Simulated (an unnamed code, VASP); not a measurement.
**H: VASP beside the unnamed code**

One calculation is typed for both programs; each brings its own data sets. How far apart do they land? The two relaxations start from unlike cells of this crystal (the structure described is the unnamed code's start), so only their ends are compared.

Method: plane waves, with VASP 6.6.1 beside it; LDA, in the unnamed code.

### Step 1. The starting structure

The structure is tetragonal, space group I4/mmm (No. 139). Conventional cell: a = 3.383 Å, b = 3.383 Å, c = 4.117 Å, α = 90.00°, β = 90.00°, γ = 90.00°. H has 1 H at 0.74 Å nearest.

Structure file:

```
H
1.0
    -1.69153    1.69153    2.05847
     1.69153   -1.69153    2.05847
     1.69153    1.69153   -2.05847
H
2
Direct
  0.90986 0.90986 0.00000
  0.09014 0.09014 0.00000
```

### Step 2. VASP: relaxation of cell and atoms, LDA

The relaxed volume is the usual yardstick between codes: in a stiff, nearly cubic crystal its relative difference is about their pressure difference at one cell divided by the bulk modulus.

Lines of VASP's logs that name or quote its potential files are left out.

Input file INCAR:

```
SYSTEM = H
PREC = Accurate
ENCUT = 500
EDIFF = 1E-07
NELM = 120
ISMEAR = 0
SIGMA = 0.1
LREAL = .FALSE.
ALGO = Normal
GGA = PW92
NBANDS = 7
LORBIT = 11
LWAVE = .FALSE.
LCHARG = .FALSE.
ISIF = 3
IBRION = 2
NSW = 80
EDIFFG = -0.005
LASPH = .TRUE.
GGA_COMPAT = .FALSE.
NELMIN = 4
EFERMI = MIDGAP
```

Input file POSCAR:

```
H
1.0
   -1.4139970633      1.4139970633      1.9144888243
    1.4139970633     -1.4139970633      1.9144888243
    1.4139970633      1.4139970633     -1.9144888243
H
2
Direct
    0.8993174548      0.8993174548      0.0000000000
    0.1006825452      0.1006825452      0.0000000000
```

Input file KPOINTS:

```
Automatic mesh
0
Gamma
8 8 8
0 0 0
```

PAW data sets: H (LDA family, release 64).

Command:

```
mpirun -np 1 vasp_std
```

Numbers of over 12 decimals in the logs are rounded to 6 here.

What it wrote:

```text
[banner, memory and clock lines left out]
running    1 mpi-ranks, on    1 nodes
 distrk:  each k-point on    1 cores,    1 groups
 distr:  one band on    1 cores,    1 groups

 POSCAR found type information on POSCAR H
 POSCAR found :  1 types and       2 ions
|                                                                             |
|               ----> ADVICE to this user running VASP <----                  |
|                                                                             |
|     You enforced a specific xc type in the INCAR file but a different       |
|     [... a line on the potential file left out ...]
|     I HOPE YOU KNOW WHAT YOU ARE DOING!                                     |
|                                                                             |

 LDA part: xc-table for (Slater(with rela. corr.)+PW92), standard interpolation
 POSCAR, INCAR and KPOINTS ok, starting setup
 FFT: planning ... GRIDC
 FFT: planning ... GRID_SOFT
 FFT: planning ... GRID
 WAVECAR not read
 entering main loop
       N       E                     dE             d eps       ncg     rms          rms(c)
DAV:   1    -0.709577851576E+01   -0.70958E+01   -0.52157E+02   833   0.189E+02
DAV:   2    -0.730093354189E+01   -0.20516E+00   -0.20516E+00  1120   0.926E+00
DAV:   3    -0.730111302261E+01   -0.17948E-03   -0.17948E-03   889   0.266E-01
DAV:   4    -0.730111312563E+01   -0.10302E-06   -0.10302E-06  1239   0.686E-03
DAV:   5    -0.730111312570E+01   -0.65505E-10   -0.65491E-10   882   0.889E-05    0.419E+00
DAV:   6    -0.695605713360E+01    0.34506E+00   -0.19966E-01   833   0.158E+00    0.226E+00
DAV:   7    -0.680632471362E+01    0.14973E+00   -0.34178E-01   854   0.217E+00    0.208E-01
DAV:   8    -0.680717777769E+01   -0.85306E-03   -0.17906E-03   931   0.197E-01    0.740E-02
DAV:   9    -0.680702315250E+01    0.15463E-03   -0.33280E-04   896   0.692E-02    0.682E-03
DAV:  10    -0.680702369860E+01   -0.54611E-06   -0.35843E-06  1015   0.127E-02    0.157E-03
DAV:  11    -0.680702389114E+01   -0.19254E-06   -0.90530E-08   917   0.148E-03    0.116E-04
DAV:  12    -0.680702388949E+01    0.16502E-08   -0.27900E-10   560   0.995E-05
   1 F= -.68070239E+01 E0= -.68070239E+01  d E =-.680702E+01
[...]
2 F= -.68071079E+01 E0= -.68071079E+01  d E =-.840132E-04
[...]
3 F= -.68073350E+01 E0= -.68073350E+01  d E =-.311151E-03
[...]
4 F= -.68076748E+01 E0= -.68076748E+01  d E =-.650927E-03
[...]
5 F= -.68078755E+01 E0= -.68078755E+01  d E =-.851657E-03
[...]
6 F= -.68078883E+01 E0= -.68078883E+01  d E =-.864407E-03
[...]
7 F= -.68076702E+01 E0= -.68076702E+01  d E =0.218135E-03
 trial-energy change:    0.000218  1 .order    0.000219   -0.000032    0.000470
 step:   0.3016(harm=  0.2976)  dis= 0.00011  next Energy=    -6.807889 (dE=-0.101E-05)
 bond charge predicted
       N       E                     dE             d eps       ncg     rms          rms(c)
DAV:   1    -0.680789867282E+01   -0.22850E-03   -0.26353E-03   875   0.293E-01    0.227E-02
DAV:   2    -0.680789224109E+01    0.64317E-05   -0.12451E-05   875   0.212E-02    0.130E-02
DAV:   3    -0.680788931458E+01    0.29265E-05   -0.81545E-06   903   0.104E-02    0.961E-04
DAV:   4    -0.680788931151E+01    0.30690E-08   -0.60924E-08   658   0.150E-03
   8 F= -.68078893E+01 E0= -.68078893E+01  d E =-.101481E-05
 curvature:  -0.16 expect dE=-0.159E-07 dE for cont linesearch -0.307E-09
 trial: gam=-0.00117 g(F)=  0.867E-08 g(S)=  0.908E-07 ort = 0.118E-06 (trialstep = 0.384E+01)
 search vector abs. value=  0.993E-07
 reached required accuracy - stopping structural energy minimisation
```

Parts of OUTCAR (step 2):

```text
ion  position               nearest neighbor table
   1  0.899  0.899  0.000-   2 0.77
   2  0.101  0.101  0.000-   1 0.77

  LATTYP: Found a body centered tetragonal cell.
 ALAT       =     2.8279941266
 C/A-ratio  =     1.3539553044

 Subroutine GETGRP returns: Found 16 space group operations
 (whereof 16 operations were pure point group operations)

The static configuration has the point symmetry D_4h.

 Found     59 irreducible k-points:

   k-points           NKPTS =     59   k-points in BZ     NKDIM =     59   number of bands    NBANDS=      7

   dimension x,y,z NGX =    20 NGY =   20 NGZ =   20
   dimension x,y,z NGXF=    40 NGYF=   40 NGZF=   40

   ENCUT  =  500.0 eV  36.75 Ry    6.06 a.u.   5.05  5.05  5.05*2*pi/ulx,y,z

   NELECT =       2.0000    total number of electrons

 k-points in reciprocal lattice and weights: Automatic mesh
   0.00000000  0.00000000  0.00000000       0.002
   0.12500000 -0.00000000  0.00000000       0.016
   0.25000000 -0.00000000  0.00000000       0.016
   0.37500000 -0.00000000  0.00000000       0.016
   0.50000000 -0.00000000  0.00000000       0.008
   0.12500000  0.12500000  0.00000000       0.016
   0.25000000  0.12500000  0.00000000       0.031
   0.37500000  0.12500000  0.00000000       0.031
   0.50000000  0.12500000  0.00000000       0.031
[...]
-0.37500000 -0.37500000  0.37500000       0.004
   0.50000000  0.50000000  0.50000000       0.002

 average (electrostatic) potential at core
       1 -38.8709       2 -38.8709

 E-fermi :  -2.6665

 k-point     1 :       0.0000    0.0000    0.0000
  band No.  band energies     occupation
      1     -11.3653      2.00000
      2      10.8704      0.00000
      3      13.2156      0.00000
      4      21.8471      0.00000
      5      21.8471      0.00000
      6      23.3457      0.00000
    ...

 k-point     2 :       0.1250   -0.0000    0.0000
  band No.  band energies     occupation
      1     -11.0079      2.00000
      2       8.9026      0.00000
      3      13.8949      0.00000
      4      18.8383      0.00000
      5      20.3243      0.00000
      6      24.0410      0.00000
    ...

 k-point     3 :       0.2500   -0.0000    0.0000
  band No.  band energies     occupation
      1      -9.9984      2.00000
      2       5.4652      0.00000
      3      14.1690      0.00000
      4      16.1245      0.00000
      5      19.0238      0.00000
      6      24.1418      0.00000
    ...

  Total       -0.0008484     -0.0008484      0.0015250      0.0000000     -0.0000000      0.0000000
  in kB       -0.0931725     -0.0931725      0.1674771      0.0000000     -0.0000000      0.0000000
  external PRESSURE =      -0.0062893 kB  Pullay stress =       0.0000000 kB

  energy-cutoff  :      500.00
  volume of cell :       14.59
      direct lattice vectors                 reciprocal lattice vectors
    -1.390432573  1.390432573  1.886562800     0.000000000  0.359600321  0.265032259
     1.390432573 -1.390432573  1.886562800     0.359600321  0.000000000  0.265032259
     1.390432573  1.390432573 -1.886562800     0.359600321  0.359600321  0.000000000

 POSITION                                       TOTAL-FORCE (eV/Angst)
 -----------------------------------------------------------------------------------
      0.00000      0.00000      3.38761        -0.000000     -0.000000      0.000300
      0.00000      0.00000      0.38552         0.000000      0.000000     -0.000300
 -----------------------------------------------------------------------------------
    total drift:                               -0.000000     -0.000000      0.000000

  FREE ENERGIE OF THE ION-ELECTRON SYSTEM (eV)
  ---------------------------------------------------
  free  energy   TOTEN  =        -6.8078893115 eV

  energy  without entropy=       -6.8078893115  energy(sigma->0) =       -6.80788931

 reached required accuracy - stopping structural energy minimisation

 total charge
# of ion       s       p       d       tot
------------------------------------------
    1        0.579   0.026   0.000   0.606
    2        0.579   0.026   0.000   0.606
--------------------------------------------------
tot          1.159   0.053   0.000   1.212

[... 3 further parts left out ...]
```

The run keeps the 16 symmetry operations of its start, so it cannot find a distortion of lower symmetry.

### Step 3. The unnamed code: relaxation of cell and atoms, LDA

Unnamed-code runs on norm-conserving files, of PseudoDojo where its log says so.

Its own start cell and the same functional (in two slightly different forms), mesh and smearing now go to the unnamed code.

Input file input.yaml:

```yaml
crystal:
  lattice:
    - [-1.69153447, 1.69153447, 2.05847399]
    - [1.69153447, -1.69153447, 2.05847399]
    - [1.69153447, 1.69153447, -2.05847399]
  atoms:
    - { symbol: H, position: [0.90986229, 0.90986229, 0.0] }
    - { symbol: H, position: [0.09013771, 0.09013771, 0.0] }
kpoints:
  mp_grid: { grid: [8, 8, 8] }
hamiltonian:
  xc: lda
  pseudopotentials: { kind: nc, accuracy: standard }
scf:
  occupations: { method: gaussian, width: 0.1 }
output:
  forces: true
  stress: true
  eigenvalues: true
basis:
  ecutwfc: 843.553
relax:
  adjacent_minimum: "off"
  f_tol: 0.05
  max_steps: 80
  cell: { stress_tol: 0.5 }
```

Command:

```
dft run input.yaml --threads 2 --pin off --max-ram 4096MiB --backend cpu --events-out ev --progress --plain --runs-dir out
```

What it wrote:

```text
Warning: basis.ecutwfc = 843.553 eV is below the records' recommended 1006.821291 eV, and the density's cutoff is lower with it unless basis.ecutrho_ratio is high enough to keep the records' density cutoff: compare with a run at a higher cutoff
The last accepted step is kept in <dir> (removed where the run ends without a failure and the disk answers)
Engine: dft, aarch64-unknown-linux-gnu
Pseudopotentials: kind: nc
Pseudopotential: H, nc, valence charge 1, recommended cutoff 1006.821291 eV (normal), H.nc.paw (PseudoDojo's, or run here from an input of PseudoDojo's; its table is named by hamiltonian.pseudopotentials.accuracy)
Functional definition: SPW92
  exchange = slater_x
  correlation = pw_c
Crystal: 2 atoms, lattice volume = 23.560 Å³
Basis set: ecut = 843.553 eV, 1325 PW (Γ)
Bands: 5, of which v1, the nominal top of the filled ones, is band 1 counted from 1 (0 counted from 0)
Symmetry: 16 space group operations
Space group: I4/mmm (ITA 139), of the structure as read, at distance tolerance 2.9e-5 Å
k-points: 59 of 512
Non-local potential: H, projectors of the file, l = 0: 2, l = 1: 1
Initial density: superposition of atomic densities (chi_scale 0.1, normalization cell)
Initial wavefunctions: pseudopotential atomic-orbital guess
Functional: x = slater, c = lda
SCF iter   1: F=—  HF=-31.664000 eV  |F-HF|=—  |Δ(HF+E_count)|=         —  Δρ=9.29e-2  dr2=1.55e0  ethr=3.10e-3  ⟨swp⟩=3.9  Hψ=2699  notcnv=0
preconditioner: auto → none  [insulator: Δε(μ)=10.146 eV  Ē_g=17.768 eV  σ=0.100 eV  W_gap=1.00  n_scr=0 (ndim 8)  ℏωp=10.8 eV  f_vac=0.000  D(μ)=0.00/eV (n_scr^D=0)  ε∞_Penn≈1.4]
SCF iter   2: F=—  HF=-31.103602 eV  |F-HF|=—  |Δ(HF+E_count)|=   5.60e-1  Δρ=3.26e-2  dr2=1.97e-1  ethr=3.10e-3  ⟨swp⟩=3.0  Hψ=1123  notcnv=0
SCF iter   3: F=—  HF=-31.021378 eV  |F-HF|=—  |Δ(HF+E_count)|=   8.22e-2  Δρ=1.25e-3  dr2=1.67e-4  ethr=3.10e-3  ⟨swp⟩=3.1  Hψ=664  notcnv=0
SCF iter   4: F=—  HF=-31.021347 eV  |F-HF|=—  |Δ(HF+E_count)|=   3.12e-5  Δρ=1.74e-4  dr2=8.00e-6  ethr=8.35e-6  ⟨swp⟩=1.8  Hψ=343  notcnv=0
SCF iter   5: F=—  HF=-31.021346 eV  |F-HF|=—  |Δ(HF+E_count)|=   6.37e-7  Δρ=1.49e-5  dr2=5.43e-8  ethr=5.00e-9  ⟨swp⟩=4.4  Hψ=1834  notcnv=0
SCF iter   6: F=-31.021346 eV  HF=-31.021346 eV  |F-HF|=1.19e-10  |Δ(HF+E_count)|=   6.64e-9  Δρ=9.97e-7  dr2=1.26e-10  ethr=2.72e-9  ⟨swp⟩=2.0  Hψ=827  notcnv=0
SCF 1 converged in 6 iterations: F = -31.021346 eV  dr2 = 1.26e-10
relax step   1: F+E_penalty+E_count = -31.02134614 eV  Δ(F+E_penalty+E_count) = +0.000e0 eV  max|allowed force component| = 9.223e-1 eV/Å  Δτ_max = 0.0000 Å  P = +0.863 GPa  Ω = 23.560 Å³  (6 SCF iters, dr2 threshold 1.00e-7 eV, accepted)
[...]
relax step   2: F+E_penalty+E_count = -31.03791865 eV  Δ(F+E_penalty+E_count) = -1.657e-2 eV  max|allowed force component| = 1.034e-1 eV/Å  Δτ_max = 0.0162 Å  P = -0.505 GPa  Ω = 22.702 Å³  energy of the carried Pulay correction = +7.979e-4 eV  (4 SCF iters, dr2 threshold 2.00e-7 eV, accepted)
[...]
relax step   4: F+E_penalty+E_count = -31.05845206 eV  Δ(F+E_penalty+E_count) = -1.431e-2 eV  max|allowed force component| = 3.790e-2 eV/Å  Δτ_max = 0.0167 Å  P = -0.552 GPa  Ω = 18.546 Å³  energy of the carried Pulay correction = +5.128e-3 eV  (6 SCF iters, dr2 threshold 2.00e-7 eV, accepted)
[...]
relax step   5: F+E_penalty+E_count = -31.06593906 eV  Δ(F+E_penalty+E_count) = -7.487e-3 eV  max|allowed force component| = 6.546e-2 eV/Å  Δτ_max = 0.0156 Å  P = +0.198 GPa  Ω = 15.962 Å³  energy of the carried Pulay correction = +8.279e-3 eV  (5 SCF iters, dr2 threshold 2.00e-7 eV, accepted)
[...]
relax step   6: F+E_penalty+E_count = -31.06637933 eV  Δ(F+E_penalty+E_count) = -4.403e-4 eV  max|allowed force component| = 4.508e-3 eV/Å  Δτ_max = 0.0056 Å  P = -0.003 GPa  Ω = 15.990 Å³  energy of the carried Pulay correction = +8.244e-3 eV  (3 SCF iters, dr2 threshold 2.00e-7 eV, accepted)
[...]
relax step   7: F+E_penalty+E_count = -31.06698853 eV  Δ(F+E_penalty+E_count) = -6.092e-4 eV  max|allowed force component| = 4.992e-2 eV/Å  Δτ_max = 0.0103 Å  P = -0.096 GPa  Ω = 15.830 Å³  energy of the carried Pulay correction = +8.452e-3 eV  (5 SCF iters, accepted)
[...]
relax step   8: F+E_penalty+E_count = -31.06402308 eV  Δ(F+E_penalty+E_count) = +2.965e-3 eV  max|allowed force component| = 4.741e-2 eV/Å  Δτ_max = 0.0000 Å  P = -0.285 GPa  Ω = 15.830 Å³  stress off target by 4.74e-1 GPa  SCF on the basis re-selected at this cell (its energy is not comparable with the rows above)  (4 SCF iters)
basis re-selected at this cell: Δ(F+E_penalty+E_count) = +2.965e-3 eV, ΔP = -0.189 GPa vs the last step (what re-selecting the basis moved, of the pressure what is left beyond the Pulay correction that the steps carried, after the strain that the cell walked since its last selection, with what the two solves' SCF thresholds leave and, on support functions, any second-order correction that the steps lacked; it is no measure of the basis error at this ecutwfc). The dense FFT grid was sized anew with the basis: this SCF ran on 27×27×27 points, the steps before it on 30×30×30, so part of this shift can come from that change (see relax.cell in the input reference). [rest of the remark cut]
SCF converged after 4 iterations
Free energy (F): -31.064023 eV
Harris-Foulkes:  -31.064023 eV  (|F-HF|=4.26e-14)
Internal energy: -31.064023 eV  (E = F + TS)
E sigma→0 (E₀):  -31.064023 eV
Fermi energy:    -2.618136 eV
--- Per-component energies (eV) ---
  E_band       = -15.849616
  E_kinetic    = 28.889532
  E_local      = -31.064913  (includes V_loc(G=0)·N_el)
  E_nonlocal   = -4.973049
  E_hartree    = 7.293235
  E_xc         = -17.832077
  E_vxc        = -23.287661  (∫ρ·V_xc dr)
  E_ewald      = -13.376751
  E_smearing   = -0.000000  (= −TS)
  E_closure    = 0.000000  (closes the sum)
  Σ components = -31.064023   (vs F -31.064023, Δ=0.00e0)
--- Forces (eV/Å), atoms counted from 1 ---
  atom   1  H      0.00000000    -0.00000000     0.04741104
  atom   2  H      0.00000000    -0.00000000    -0.04741104
  max |Σ_I F_I| component: 6.07e-18 eV/Å
--- Stress (GPa, compression-positive) ---
       -0.190297      -0.000000       0.000000
       -0.000000      -0.190297       0.000000
        0.000000      -0.000000      -0.473656
  P = ⅓ Tr σ = -0.2847 GPa (-2.847 kbar)
--- Band table (eV; the first three rows and the last of 59) ---
  k-point 0: bands = ["-10.8939", "9.9878", "12.5678", "20.7906", "20.7906"]
  k-point 1: bands = ["-10.4814", "8.8691", "11.4619", "18.3015", "19.2407"]
  k-point 2: bands = ["-9.3361", "6.7398", "9.6182", "15.6586", "16.1243"]
  k-point 58: bands = ["-6.2074", "1.6868", "9.2131", "11.7001", "11.7001"]
--- Relaxed structure (7 steps of the walk, 7 accepted, 1 SCFs on fresh bases) ---
  F+E_penalty+E_count = -31.06402308 eV   max|allowed force component| = 4.741e-2 eV/Å   (the final SCF, on the basis selected at the relaxed cell)
  cell:  # Å, volume = 15.8299 Å³
    - [-1.433803, 1.433803, 1.925038]
    - [1.433803, -1.433803, 1.925038]
    - [1.433803, 1.433803, -1.925038]
  atoms:
    - { symbol: H, position: [0.899777, 0.899777, 0] }
    - { symbol: H, position: [0.100223, 0.100223, 0] }
```

It took 9.4 s on 2 threads of Arm Neoverse N1, shared host; peak memory 0.26 GiB.

### Step 4. Comparison

Known differences besides the potentials themselves: the cutoff is 843.553 eV in the unnamed code and 500 eV in VASP; VASP's log shows a relativistic correction to its local exchange, the unnamed code's none; the unnamed code adds a Pulay correction to the stress that steers its cell, VASP none; the unnamed code's log warns that its cutoff lies below the recommended one. Total energies have different zeros and are not compared.

Both answers:

| quantity | unnamed code | VASP | difference |
| --- | --- | --- | --- |
| volume (Å³) | 15.83 | 14.59 | +8.50 % |
| edge a after relaxation, in the typed setting (Å) | 2.796 | 2.725 | +2.61 % |

### Step 5. Results

| Quantity | Value |
| --- | --- |
| difference in volume (relaxation of cell and atoms, LDA) | 8.5 % |

**Reading.** The difference in volume is 8.5 % (relaxation of cell and atoms, LDA), beyond the 1.2 % picked in this series as the mark of a large difference, as far as the stopping tolerances let one tell. The two walks of the relaxation of cell and atoms, LDA pair probably ended in different structures or states, so their differences don't measure the programs' agreement. What causes the difference of the relaxation of cell and atoms, LDA pair stays open here; the unnamed code's own log doubts the convergence of this run. Such differences can come from data sets, numerical settings and the points named under the comparisons, not from the functional's error against experiment.

[Lines on the potential files, build, host, timing and source positions are cut from VASP's logs without a mark.]

[Logs are printed without paths, hosts, clocks, repeated set-up lines and the standing remarks that a program may print on its own settings, such as how far it seeks lower states.]

[Hosts, paths, dates, database ids (printed as entryN), source tags and the programs' standing remarks are cut or masked in the printed files.]

[VASP runs that did not converge can be left out without a line of their own.]
